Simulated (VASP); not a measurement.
# Ta3Sb (Pm-3n) in VASP: single point with r2SCAN

Aim: the single point of Ta3Sb with r2SCAN.

Program: VASP 6.6.1. These are calculated values, not measurements. Logs are shortened: lines on timing, memory, paths and dates and some standing lists are left out, and cuts for length are marked.

## Step 1: The cell of the first run

Symmetry: Pm-3n, No. 223, cubic system. The conventional cell has a = 5.276 Å, b = 5.276 Å, c = 5.276 Å, α = 90.00°, β = 90.00°, γ = 90.00°. Ta (site symmetry -4m2) has 10 Ta at 2.64 to 3.23 Å and 4 Sb at 2.95 Å within 3.5 Å. Within 3.9 Å of Sb (site symmetry m-3) lie 12 Ta at 2.95 Å.

## Step 2: Single point, r2SCAN

Contents of POSCAR:

```
Ta3Sb
1.0
    5.2758840000      0.0000000000      0.0000000000
    0.0000000000      5.2758840000      0.0000000000
    0.0000000000      0.0000000000      5.2758840000
Ta Sb
6 2
Direct
    0.2500000000      0.0000000000      0.5000000000
    0.5000000000      0.7500000000      0.0000000000
    0.7500000000      0.0000000000      0.5000000000
    0.5000000000      0.2500000000      0.0000000000
    0.0000000000      0.5000000000      0.7500000000
    0.0000000000      0.5000000000      0.2500000000
    0.0000000000      0.0000000000      0.0000000000
    0.5000000000      0.5000000000      0.5000000000
```

Contents of INCAR.step1:

```
SYSTEM = Ta3Sb
PREC = Accurate ; ENCUT = 520
ISMEAR = 0 ; SIGMA = 0.0497
LREAL = .FALSE. ; LASPH = .TRUE.
NELM = 100 ; NBANDS = 48
GGA = PE ; ALGO = Normal
EDIFF = 1E-4 ; LWAVE = .TRUE.
LCHARG = .FALSE.
```

Contents of INCAR.step2:

```
SYSTEM = Ta3Sb
PREC = Accurate ; ENCUT = 520
EDIFF = 1E-6 ; ISMEAR = 0
SIGMA = 0.0497 ; LREAL = .FALSE.
LASPH = .TRUE. ; NELM = 100
ALGO = Normal ; ISIF = 2
LWAVE = .FALSE. ; LCHARG = .FALSE.
METAGGA = R2SCAN ; LMIXTAU = .TRUE.
NBANDS = 48 ; ISTART = 1
```

Contents of KPOINTS:

```
Automatic mesh
0
G
  5 5 5
  0 0 0
```

Potentials or basis: VASP PAW PBE potentials, release 64 (Ta_pv, Sb).

Launch:

```console
> cat potpaw_PBE.64/Ta_pv/POTCAR potpaw_PBE.64/Sb/POTCAR > POTCAR
> cp INCAR.step1 INCAR
> mpirun -np 1 vasp_std > vasp.out
> cp INCAR.step2 INCAR
> mpirun -np 1 vasp_std > vasp.out
```

OUTCAR:

```text
SYSTEM = Ta3Sb
   PREC = Accurate
   ENCUT = 520
   EDIFF = 1E-6
   ISMEAR = 0
   LREAL = .FALSE.
   LASPH = .TRUE.
   NELM = 100
   ISIF = 2
   METAGGA = R2SCAN
   ISTART = 1

 ion  position               nearest neighbor table
   1  0.250  0.000  0.500-   3 2.64   3 2.64   8 2.95   7 2.95   8 2.95   7 2.95   4 3.23   2 3.23
                             4 3.23   5 3.23   5 3.23   6 3.23   6 3.23   2 3.23
   2  0.500  0.750  0.000-   4 2.64   4 2.64   8 2.95   8 2.95   7 2.95   7 2.95   1 3.23   1 3.23
                             3 3.23   5 3.23   6 3.23   5 3.23   6 3.23   3 3.23
   3  0.750  0.000  0.500-   1 2.64   1 2.64   8 2.95   7 2.95   8 2.95   7 2.95   4 3.23   2 3.23
                             4 3.23   5 3.23   5 3.23   6 3.23   6 3.23   2 3.23
   4  0.500  0.250  0.000-   2 2.64   2 2.64   8 2.95   8 2.95   7 2.95   7 2.95   3 3.23   1 3.23
                             3 3.23   5 3.23   6 3.23   5 3.23   6 3.23   1 3.23
   5  0.000  0.500  0.750-   6 2.64   6 2.64   8 2.95   7 2.95   7 2.95   8 2.95   3 3.23   4 3.23
                             1 3.23   3 3.23   1 3.23   2 3.23   4 3.23   2 3.23
   6  0.000  0.500  0.250-   5 2.64   5 2.64   8 2.95   7 2.95   7 2.95   8 2.95   3 3.23   4 3.23
                             1 3.23   3 3.23   1 3.23   2 3.23   4 3.23   2 3.23
   7  0.000  0.000  0.000-   1 2.95   2 2.95   3 2.95   4 2.95   5 2.95   6 2.95   1 2.95   3 2.95
                             5 2.95   6 2.95   2 2.95   4 2.95
   8  0.500  0.500  0.500-   1 2.95   2 2.95   3 2.95   4 2.95   5 2.95   6 2.95   2 2.95   4 2.95
                             1 2.95   3 2.95   5 2.95   6 2.95

  LATTYP: Found a simple cubic cell.
 ALAT       =     5.2758840000

  Lattice vectors:

 A1 = (   5.2758840000,   0.0000000000,   0.0000000000)
 A2 = (   0.0000000000,   5.2758840000,   0.0000000000)
 A3 = (   0.0000000000,   0.0000000000,   5.2758840000)

Analysis of symmetry for initial positions (statically):
=====================================================================
 Subroutine PRICEL returns:
 Original cell was already a primitive cell.

 Routine SETGRP: Setting up the symmetry group for a
 simple cubic supercell.

 Subroutine GETGRP returns: Found 48 space group operations
 (whereof 24 operations were pure point group operations)
 out of a pool of 48 trial point group operations.

The static configuration has the point symmetry T_h .
 The point group associated with its full space group is O_h .

Analysis of symmetry for dynamics (positions and initial velocities):
=====================================================================
 Subroutine PRICEL returns:
 Original cell was already a primitive cell.

 Routine SETGRP: Setting up the symmetry group for a
 simple cubic supercell.

 Subroutine GETGRP returns: Found 48 space group operations
 (whereof 24 operations were pure point group operations)
 out of a pool of 48 trial point group operations.

The dynamic configuration has the point symmetry T_h .
 The point group associated with its full space group is O_h .

 Subroutine INISYM returns: Found 48 space group operations
 (whereof 24 operations are pure point group operations),
 and found     1 'primitive' translations

----------------------------------------------------------------------------------------

                                     Primitive cell

  volume of cell :     146.8540

  direct lattice vectors                    reciprocal lattice vectors
     5.275884000  0.000000000  0.000000000     0.189541696  0.000000000  0.000000000
     0.000000000  5.275884000  0.000000000     0.000000000  0.189541696  0.000000000
     0.000000000  0.000000000  5.275884000     0.000000000  0.000000000  0.189541696

  length of vectors
     5.275884000  5.275884000  5.275884000     0.189541696  0.189541696  0.189541696

  position of ions in fractional coordinates (direct lattice)
     0.250000000  0.000000000  0.500000000
     0.500000000  0.750000000  0.000000000
     0.750000000  0.000000000  0.500000000
     0.500000000  0.250000000  0.000000000
     0.000000000  0.500000000  0.750000000
     0.000000000  0.500000000  0.250000000
     0.000000000  0.000000000  0.000000000
     0.500000000  0.500000000  0.500000000

  ion indices of the primitive-cell ions
   primitive index   ion index
                 1           1
                 2           2
                 3           3
                 4           4
                 5           5
                 6           6
                 7           7
                 8           8

----------------------------------------------------------------------------------------

 KPOINTS: Automatic mesh

Automatic generation of k-mesh.
 Grid dimensions read from file:
 generate k-points for:    5    5    5

 Generating k-lattice:

  Cartesian coordinates                     Fractional coordinates (reciprocal lattice)
     0.037908339  0.000000000  0.000000000     0.200000000  0.000000000  0.000000000
     0.000000000  0.037908339  0.000000000     0.000000000  0.200000000  0.000000000
     0.000000000  0.000000000  0.037908339     0.000000000  0.000000000  0.200000000

  Length of vectors
     0.037908339  0.037908339  0.037908339

  Shift w.r.t. Gamma in fractional coordinates (k-lattice)
     0.000000000  0.000000000  0.000000000

 Subroutine IBZKPT returns following result:
 ===========================================

 Found     10 irreducible k-points:

 Following reciprocal coordinates:
            Coordinates               Weight
  0.000000  0.000000  0.000000      1.000000
  0.200000  0.000000  0.000000      6.000000
  0.400000  0.000000  0.000000      6.000000
  0.200000  0.200000  0.000000     12.000000
  0.400000  0.200000  0.000000     24.000000
  0.400000  0.400000  0.000000     12.000000
  0.200000  0.200000  0.200000      8.000000
  0.400000  0.200000  0.200000     24.000000
  0.400000  0.400000  0.200000     24.000000
  0.400000  0.400000  0.400000      8.000000
   k-points           NKPTS =     10   k-points in BZ     NKDIM =     10   number of bands    NBANDS=     48
   number of dos      NEDOS =    301   number of ions     NIONS =      8
   total plane-waves  NPLWV =  64000
   dimension x,y,z NGX =    40 NGY =   40 NGZ =   40
   dimension x,y,z NGXF=    80 NGYF=   80 NGZF=   80
   ions per type =               6   2
   NGX,Y,Z   is equivalent  to a cutoff of  12.60, 12.60, 12.60 a.u.
   NGXF,Y,Z  is equivalent  to a cutoff of  25.21, 25.21, 25.21 a.u.
 SYSTEM =  Ta3Sb
   PREC   = accura    normal or accurate (medium, high low for compatibility)
   ISTART =      1    job   : 0-new  1-cont  2-samecut
   ICHARG =      0    charge: 1-file 2-atom 10-const
   ISPIN  =      1    spin polarized calculation?
   LNONCOLLINEAR =      F non collinear calculations
   LSORBIT =      F    spin-orbit coupling
   LASPH  =      T    aspherical Exc in radial PAW
   ENCUT  =  520.0 eV  38.22 Ry    6.18 a.u.   9.81  9.81  9.81*2*pi/ulx,y,z
   NELM   =    100;   NELMIN=  2; NELMDL=  0     # of ELM steps
   EDIFF  = 0.1E-05   stopping-criterion for ELM
   LREAL  =      F    real-space projection
   EDIFFG = 0.1E-04   stopping-criterion for IOM
   NSW    =      0    number of steps for IOM
   IBRION =     -1    ionic relax: 0-MD 1-quasi-New 2-CG
   NFREE  =      0    steps in history (QN), initial steepest desc. (CG)
   ISIF   =      2    stress and relaxation
   ISYM   =      2    0-nonsym 1-usesym 2-fastsym
   POTIM  = 0.5000    time-step for ionic-motion
   TEBEG  =    0.0;   TEEND  =   0.0 temperature during run
   PSTRESS=    0.0 pullay stress
   NELECT =      76.0000    total number of electrons
   NUPDOWN=      -1.0000    fix difference up-down
   EMIN   =  10.00;   EMAX   =-10.00  energy-range for DOS
   EFERMI =   0.00;   METHOD = LEGACY
   ISMEAR =     0;   SIGMA  =   0.05  broadening in eV -4-tet -1-fermi 0-gaus
   EFERMI_NEDOS =   21; number of points for ismear=-14 and -15
   IALGO  =     38    algorithm
   IMIX   =      4    mixing-type and parameters
     AMIX     =   0.40;   BMIX     =  1.00
     AMIX_MAG =   1.60;   BMIX_MAG =  1.00
  volume/ion in A,a.u.               =      18.36       123.88
  Fermi-wavevector in a.u.,A,eV,Ry     =   1.314369  2.483798 23.504977  1.727567
  Thomas-Fermi vector in A             =   2.444627
   LORBIT       =      0    0 simple, 1 ext, 2 COOP (PROOUT), +10 PAW based schemes
   METAGGA = R2SCAN    functional components
   LHFCALC =     F    Hartree Fock is set to
   AEXX    =    0.0000 exact exchange contribution
   IVDW    =     0    specifies the selected vdW correction
   LEPSILON=     F    determine dielectric tensor
   LRPA    =     F    only Hartree local field effects (RPA)
 non-spin polarized calculation
 Gauss-broadening in eV      SIGMA  =   0.05
  energy-cutoff  :      520.00
  volume of cell :      146.85
 maximum number of plane-waves:      3975
 NGX is ok and might be reduce to    40
   NGX = 19   NGY = 19   NGZ = 19

 number of electron      75.9999983 magnetization

 Free energy of the ion-electron system (eV)
  ---------------------------------------------------
  ext. energy  EPLUGINS =         0.00000000
  ---------------------------------------------------
  free energy    TOTEN  =      -344.10658238 eV

  energy without entropy =     -344.09891822  energy(sigma->0) =     -344.10275030

 E-fermi :   7.7724     XC(G=0): -13.4083

 val. band max:        7.7673622546   @ k =   0.4000   0.4000   0.4000
 cond. band min:       7.7837398664   @ k =   0.4000   0.4000   0.0000
 fundamental gap:      0.0163776118
 Fermi energy:         7.7723629185

 k-point     1 :       0.0000    0.0000    0.0000
  band No.  band energies     occupation
      1     -28.4222      2.00000
      2     -28.4222      2.00000
      3     -28.2910      2.00000
      4     -27.8582      2.00000
      5     -27.8582      2.00000
      6     -27.8582      2.00000
[... 40 lines left out ...]
     47      12.2852      0.00000
     48      12.2852      0.00000
[... 457 lines left out ...]
     47      11.0092      0.00000
     48      11.1795      0.00000

------------------------ aborting loop because EDIFF is reached ----------------------------------------

  FORCE on cell =-STRESS in cart. coord.  units (eV):
  Direction    XX          YY          ZZ          XY          YZ          ZX
  --------------------------------------------------------------------------------------
  -------------------------------------------------------------------------------------
  Total        0.1030825      0.1030825      0.1030825      0.0000000      0.0000000      0.0000000
  in kB        1.1246301      1.1246301      1.1246301      0.0000000      0.0000000      0.0000000
  external PRESSURE =       1.1246301 kB  Pullay stress =       0.0000000 kB

 VOLUME and BASIS-vectors are now :
 -----------------------------------------------------------------------------
  energy-cutoff  :      520.00
  volume of cell :      146.85
      direct lattice vectors                 reciprocal lattice vectors
     5.275884000  0.000000000  0.000000000     0.189541696  0.000000000  0.000000000
     0.000000000  5.275884000  0.000000000     0.000000000  0.189541696  0.000000000
     0.000000000  0.000000000  5.275884000     0.000000000  0.000000000  0.189541696

 POSITION                                       TOTAL-FORCE (eV/Angst)
 -----------------------------------------------------------------------------------
      1.31897      0.00000      2.63794        -0.000000      0.000000     -0.000000
      2.63794      3.95691      0.00000         0.000000     -0.000000      0.000000
      3.95691      0.00000      2.63794         0.000000      0.000000      0.000000
      2.63794      1.31897      0.00000         0.000000      0.000000     -0.000000
      0.00000      2.63794      3.95691         0.000000     -0.000000      0.000000
      0.00000      2.63794      1.31897        -0.000000     -0.000000     -0.000000
      0.00000      0.00000      0.00000        -0.000000     -0.000000      0.000000
      2.63794      2.63794      2.63794        -0.000000     -0.000000      0.000000
 -----------------------------------------------------------------------------------
    total drift:                               -0.000000     -0.000000      0.000000

  FREE ENERGIE OF THE ION-ELECTRON SYSTEM (eV)
  ---------------------------------------------------
  free  energy   TOTEN  =      -344.1065823818 eV

  energy  without entropy=     -344.0989182197  energy(sigma->0) =     -344.10275030
```

It took 6.3 min on 1 thread of AMD EPYC 7R13, shared host; peak memory 0.25 GiB.

Results:

```yaml
Free_energy: -344.1066 eV
Pressure: 0.1 GPa
Band_gap_on_the_k_mesh: zero (bands 38 and 39 overlap by 0.02 eV)
```

Levels at points of the mesh, in eV from the Fermi level:
```tsv
k point	band 34	band 35	band 36	band 37	band 38	band 39	band 40	band 41	band 42	band 43
(0.00, 0.00, 0.00)	-1.21	-1.21	-1.21	-0.36	-0.36	0.26	2.89	2.89	2.92	2.92
```

Caveat: the PAW data sets were made with another functional, which shifts forces and pressure a little; spin-orbit coupling is left out, which moves the levels of the heavy elements.
